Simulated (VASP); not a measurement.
# TiAu (Pmma) in VASP: single point with LDA

Aim: the single point of TiAu with LDA.

Everything below comes from runs of VASP 6.6.1. Logs are shortened: lines on timing, memory, paths and dates and some standing lists are left out, and cuts for length are marked.

## Step 1: The cell of the first run

Symmetry: Pmma, No. 51, orthorhombic system. Conventional cell: a = 4.615 Å, b = 2.955 Å, c = 4.948 Å, α = 90.00°, β = 90.00°, γ = 90.00°. Ti (site symmetry mm2) has 8 Au at 2.83 to 2.90 Å and 4 Ti at 2.91 to 2.96 Å within 3.7 Å. Au (site symmetry mm2) has 8 Ti at 2.83 to 2.90 Å and 4 Au at 2.89 to 2.96 Å within 3.7 Å.

## Step 2: Single point, LDA, collinear spin

The input, INCAR:

```
SYSTEM = TiAu
PREC = Accurate ; ENCUT = 520
EDIFF = 1E-7 ; ISMEAR = -1
SIGMA = 0.1 ; LREAL = .False.
LASPH = .True. ; NELM = 150
ALGO = Normal ; ISIF = 2
LWAVE = .False. ; LCHARG = .False.
ISPIN = 2 ; MAGMOM = 1 -1 1 -1 0 0 0 0
LORBIT = 11 ; LMAXMIX = 4
GGA = CA ; NBANDS = 60
KPAR = 8
```

The input, KPOINTS:

```
Automatic mesh
0
Gamma
  9 9 9
  0 0 0
```

The input, POSCAR:

```
TiAu
1.0
   -4.6150713700     -2.9551944000      0.0000000000
    4.6150713700     -2.9551944000      0.0000000000
    0.0000000000      2.9551944000      4.9475130000
Ti Au
4 4
Direct
    0.7850952550      0.0350952550      0.8201905100
    0.2850952550      0.5350952550      0.8201905100
    0.2149047450      0.9649047450      0.1798094900
    0.7149047450      0.4649047450      0.1798094900
    0.2870552400      0.5370552400      0.3241104800
    0.7870552400      0.0370552400      0.3241104800
    0.2129447600      0.9629447600      0.6758895200
    0.7129447600      0.4629447600      0.6758895200
```

Potentials or basis: VASP PAW LDA potentials, release 64 (Ti_sv, Au).

Started as:

```sh
> cat potpaw_LDA.64/Ti_sv/POTCAR potpaw_LDA.64/Au/POTCAR > POTCAR
> mpirun -np 8 vasp_std > vasp.out
```

OUTCAR:

```text
SYSTEM = TiAu
   PREC = Accurate
   ENCUT = 520
   EDIFF = 1E-7
   ISMEAR = -1
   LREAL = .False.
   LASPH = .True.
   NELM = 150
   ISIF = 2
   ISPIN = 2
   LORBIT = 11
   GGA = CA

 ion  position               nearest neighbor table
   1  0.785  0.035  0.820-   7 2.83   8 2.83   8 2.83   7 2.83   5 2.86   6 2.86   5 2.90   6 2.90
                             3 2.91   4 2.91
   2  0.285  0.535  0.820-   7 2.83   8 2.83   7 2.83   8 2.83   5 2.86   6 2.86   6 2.90   5 2.90
                             3 2.91   4 2.91
   3  0.215  0.965  0.180-   5 2.83   6 2.83   6 2.83   5 2.83   7 2.86   8 2.86   7 2.90   8 2.90
                             1 2.91   2 2.91
   4  0.715  0.465  0.180-   5 2.83   6 2.83   5 2.83   6 2.83   7 2.86   8 2.86   8 2.90   7 2.90
                             1 2.91   2 2.91
   5  0.287  0.537  0.324-   3 2.83   4 2.83   3 2.83   4 2.83   1 2.86   2 2.86   7 2.89   8 2.89
                             2 2.90   1 2.90   6 2.96   6 2.96
   6  0.787  0.037  0.324-   3 2.83   4 2.83   4 2.83   3 2.83   1 2.86   2 2.86   7 2.89   8 2.89
                             1 2.90   2 2.90   5 2.96   5 2.96
   7  0.213  0.963  0.676-   1 2.83   2 2.83   1 2.83   2 2.83   3 2.86   4 2.86   5 2.89   6 2.89
                             4 2.90   3 2.90   8 2.96   8 2.96
   8  0.713  0.463  0.676-   1 2.83   2 2.83   2 2.83   1 2.83   3 2.86   4 2.86   5 2.89   6 2.89
                             3 2.90   4 2.90   7 2.96   7 2.96

  LATTYP: Found a face centered orthorhombic cell.
 ALAT       =     5.9103888000
 B/A-ratio  =     1.5616811435
 C/A-ratio  =     1.6741751406

  Lattice vectors:

 A1 = (   4.6150713700,   0.0000000000,   4.9475130000)
 A2 = (   0.0000000000,  -2.9551944000,   4.9475130000)
 A3 = (   4.6150713700,  -2.9551944000,   0.0000000000)

Analysis of symmetry for initial positions (statically):
=====================================================================
 Subroutine PRICEL returns following result:

  LATTYP: Found a simple orthorhombic cell.
 ALAT       =     2.9551944000
 B/A-ratio  =     1.5616811435
 C/A-ratio  =     1.6741751406
[... 12 lines left out ...]
 Subroutine GETGRP returns: Found  8 space group operations
 (whereof  4 operations were pure point group operations)
 out of a pool of  8 trial point group operations.

The static configuration has the point symmetry C_2h.
 The point group associated with its full space group is D_2h.

Analysis of symmetry for dynamics (positions and initial velocities):
=====================================================================
 Subroutine PRICEL returns following result:

  LATTYP: Found a simple orthorhombic cell.
 ALAT       =     2.9551944000
 B/A-ratio  =     1.5616811435
 C/A-ratio  =     1.6741751406
[... 12 lines left out ...]
 Subroutine GETGRP returns: Found  8 space group operations
 (whereof  4 operations were pure point group operations)
 out of a pool of  8 trial point group operations.

The dynamic configuration has the point symmetry C_2h.
 The point group associated with its full space group is D_2h.

Analysis of structural, dynamic, and magnetic symmetry:
=====================================================================
 Subroutine PRICEL returns following result:

  LATTYP: Found a simple orthorhombic cell.
 ALAT       =     2.9551944000
 B/A-ratio  =     1.5616811435
 C/A-ratio  =     1.6741751406
[... 12 lines left out ...]
 Subroutine GETGRP returns: Found  4 space group operations
 (whereof  4 operations were pure point group operations)
 out of a pool of  8 trial point group operations.

The overall configuration has the point symmetry C_2h.

 Subroutine INISYM returns: Found  4 space group operations
 (whereof  4 operations are pure point group operations),
 and found     2 'primitive' translations

----------------------------------------------------------------------------------------

                                     Primitive cell

  volume of cell :      67.4763

  direct lattice vectors                    reciprocal lattice vectors
     0.000000000 -2.955194400  0.000000000     0.000000000 -0.338387214  0.000000000
     4.615071370  0.000000000  0.000000000     0.216681373  0.000000000  0.000000000
     0.000000000  0.000000000  4.947513000     0.000000000  0.000000000  0.202121753

  length of vectors
     2.955194400  4.615071370  4.947513000     0.338387214  0.216681373  0.202121753

  position of ions in fractional coordinates (direct lattice)
     0.000000000  0.250000000  0.820190510
     1.000000000  0.750000000  0.179809490
     0.500000000  0.250000000  0.324110480
     0.500000000  0.750000000  0.675889520

[... 71 lines left out ...]
   ICHARG =      2    charge: 1-file 2-atom 10-const
   ISPIN  =      2    spin polarized calculation?
   LNONCOLLINEAR =      F non collinear calculations
   LSORBIT =      F    spin-orbit coupling
   LASPH  =      T    aspherical Exc in radial PAW
   ENCUT  =  520.0 eV  38.22 Ry    6.18 a.u.  10.19 10.19 10.72*2*pi/ulx,y,z
   NELM   =    150;   NELMIN=  2; NELMDL= -5     # of ELM steps
   EDIFF  = 0.1E-06   stopping-criterion for ELM
   LREAL  =      F    real-space projection
   EDIFFG = 0.1E-05   stopping-criterion for IOM
   NSW    =      0    number of steps for IOM
   IBRION =     -1    ionic relax: 0-MD 1-quasi-New 2-CG
   NFREE  =      0    steps in history (QN), initial steepest desc. (CG)
   ISIF   =      2    stress and relaxation
   ISYM   =      2    0-nonsym 1-usesym 2-fastsym
   POTIM  = 0.5000    time-step for ionic-motion
   TEBEG  =    0.0;   TEEND  =   0.0 temperature during run
   PSTRESS=    0.0 pullay stress
   NELECT =      92.0000    total number of electrons
   NUPDOWN=      -1.0000    fix difference up-down
   EMIN   =  10.00;   EMAX   =-10.00  energy-range for DOS
   EFERMI =   0.00;   METHOD = LEGACY
   ISMEAR =    -1;   SIGMA  =   0.10  broadening in eV -4-tet -1-fermi 0-gaus
   EFERMI_NEDOS =   21; number of points for ismear=-14 and -15
   IALGO  =     38    algorithm
   IMIX   =      4    mixing-type and parameters
     AMIX     =   0.40;   BMIX     =  1.00
     AMIX_MAG =   1.60;   BMIX_MAG =  1.00
  volume/ion in A,a.u.               =      16.87       113.84
  Fermi-wavevector in a.u.,A,eV,Ry     =   1.440822  2.722759 28.245256  2.075968
  Thomas-Fermi vector in A             =   2.559523
   LORBIT       =     11    0 simple, 1 ext, 2 COOP (PROOUT), +10 PAW based schemes
   GGA     = CA    functional components
   LHFCALC =     F    Hartree Fock is set to
   AEXX    =    0.0000 exact exchange contribution
   IVDW    =     0    specifies the selected vdW correction
   LEPSILON=     F    determine dielectric tensor
   LRPA    =     F    only Hartree local field effects (RPA)
 spin polarized calculation
  energy-cutoff  :      520.00
  volume of cell :      134.95
 maximum number of plane-waves:      3650
 NGX is ok and might be reduce to    42
   NGX = 21   NGY = 21   NGZ = 21

 number of electron      91.9999994 magnetization      -0.0000000

 number of electron      91.9999994 magnetization       0.0000000

 Free energy of the ion-electron system (eV)
  ---------------------------------------------------
  ext. energy  EPLUGINS =         0.00000000
  ---------------------------------------------------
  free energy    TOTEN  =       -55.34938269 eV

  energy without entropy =      -54.97912663  energy(sigma->0) =      -55.16425466

 E-fermi :   9.2537     XC(G=0): -12.4953

 val. band max:        9.2535000986   @ k =  -0.4444   0.4444  -0.1111
 cond. band min:       9.2543442954   @ k =  -0.3333  -0.3333   0.1111
 fundamental gap:      0.0008441968
 Fermi energy:         9.2536708446

 spin component 1

 k-point     1 :       0.0000    0.0000    0.0000
  band No.  band energies     occupation
      1     -47.2212      1.00000
      2     -47.1780      1.00000
      3     -47.1646      1.00000
      4     -47.1646      1.00000
      5     -23.9475      1.00000
      6     -23.9446      1.00000
[... 1453 lines left out ...]
     57      11.2871      0.00000
     58      11.2871      0.00000

 [... further k-points ...]

 spin component 2

 k-point     1 :       0.0000    0.0000    0.0000
  band No.  band energies     occupation
      1     -47.2212      1.00000
      2     -47.1780      1.00000
      3     -47.1646      1.00000
      4     -47.1646      1.00000
      5     -23.9475      1.00000
      6     -23.9446      1.00000
[... 1453 lines left out ...]
     57      11.2871      0.00000
     58      11.2871      0.00000

 [... further k-points ...]

 [bands above 58 left out]

------------------------ aborting loop because EDIFF is reached ----------------------------------------

  FORCE on cell =-STRESS in cart. coord.  units (eV):
  Direction    XX          YY          ZZ          XY          YZ          ZX
  --------------------------------------------------------------------------------------
  -------------------------------------------------------------------------------------
  Total       -7.5527714     -9.4736841     -7.4546350      0.0000000      0.0000000      0.0002222
  in kB      -89.6675918   -112.4729449    -88.5025024      0.0000000      0.0000000      0.0026385
  external PRESSURE =     -96.8810130 kB  Pullay stress =       0.0000000 kB

 VOLUME and BASIS-vectors are now :
 -----------------------------------------------------------------------------
  energy-cutoff  :      520.00
  volume of cell :      134.95
      direct lattice vectors                 reciprocal lattice vectors
    -4.615071370 -2.955194400  0.000000000    -0.108340686 -0.169193607  0.101060876
     4.615071370 -2.955194400  0.000000000     0.108340686 -0.169193607  0.101060876
     0.000000000  2.955194400  4.947513000     0.000000000  0.000000000  0.202121753

 POSITION                                       TOTAL-FORCE (eV/Angst)
 -----------------------------------------------------------------------------------
     -3.46130     -0.00000      4.05790        -0.000016     -0.000000     -0.305309
      1.15377      0.00000      4.05790        -0.000016     -0.000000     -0.305309
      3.46130     -2.95519      0.88961         0.000016      0.000000      0.305309
     -1.15377     -2.95519      0.88961         0.000016      0.000000      0.305309
      1.15377     -1.47760      1.60354        -0.000002      0.000000     -0.122264
     -3.46130     -1.47760      1.60354        -0.000002      0.000000     -0.122264
      3.46130     -1.47760      3.34397         0.000002     -0.000000      0.122264
     -1.15377     -1.47760      3.34397         0.000002     -0.000000      0.122264
 -----------------------------------------------------------------------------------
    total drift:                                0.000000     -0.000000      0.000000

  FREE ENERGIE OF THE ION-ELECTRON SYSTEM (eV)
  ---------------------------------------------------
  free  energy   TOTEN  =       -55.3493826909 eV

  energy  without entropy=      -54.9791266262  energy(sigma->0) =      -55.16425466

 total charge

# of ion       s       p       d       tot
------------------------------------------
    1        2.189   6.109   1.882  10.181
    2        2.189   6.109   1.882  10.181
    3        2.189   6.109   1.882  10.181
    4        2.189   6.109   1.882  10.181
    5        0.710   0.505   8.574   9.789
    6        0.710   0.505   8.574   9.789
    7        0.710   0.505   8.574   9.789
    8        0.710   0.505   8.574   9.789
--------------------------------------------------
tot         11.597  26.458  41.825  79.880

 magnetization (x)

# of ion       s       p       d       tot
------------------------------------------
    1        0.000  -0.000  -0.000  -0.000
    2       -0.000   0.000   0.000   0.000
    3        0.000  -0.000  -0.000  -0.000
    4       -0.000   0.000   0.000   0.000
    5        0.000   0.000   0.000   0.000
    6        0.000   0.000   0.000   0.000
    7        0.000   0.000   0.000   0.000
    8        0.000   0.000   0.000   0.000
--------------------------------------------------
tot          0.000   0.000   0.000   0.000
```

Run time: 9.5 min. Hardware: 8 MPI ranks of Intel Xeon 6975P-C (Granite Rapids), shared host; peak memory 1.9 GiB.

Results:

```
Free energy                                           : -55.3494 eV
Pressure                                              : -9.7 GPa
Largest force                                         : 0.305 eV/Å
Band gap on the k mesh                                : zero (filled and empty bands overlap)
Net moment                                            : 0.00 μB per cell
Valence electrons inside the program's atomic spheres : Ti 10.18; Au 9.79
```

Forces in eV/Å, atoms in the order of the input:
```
Ti   0.000  0.000 -0.305
Ti   0.000  0.000 -0.305
Ti   0.000  0.000  0.305
Ti   0.000  0.000  0.305
Au   0.000  0.000 -0.122
Au   0.000  0.000 -0.122
Au   0.000  0.000  0.122
Au   0.000  0.000  0.122
```

Caveat: the cell stands under tension; spin-orbit coupling is left out, which moves the levels of the heavy elements.
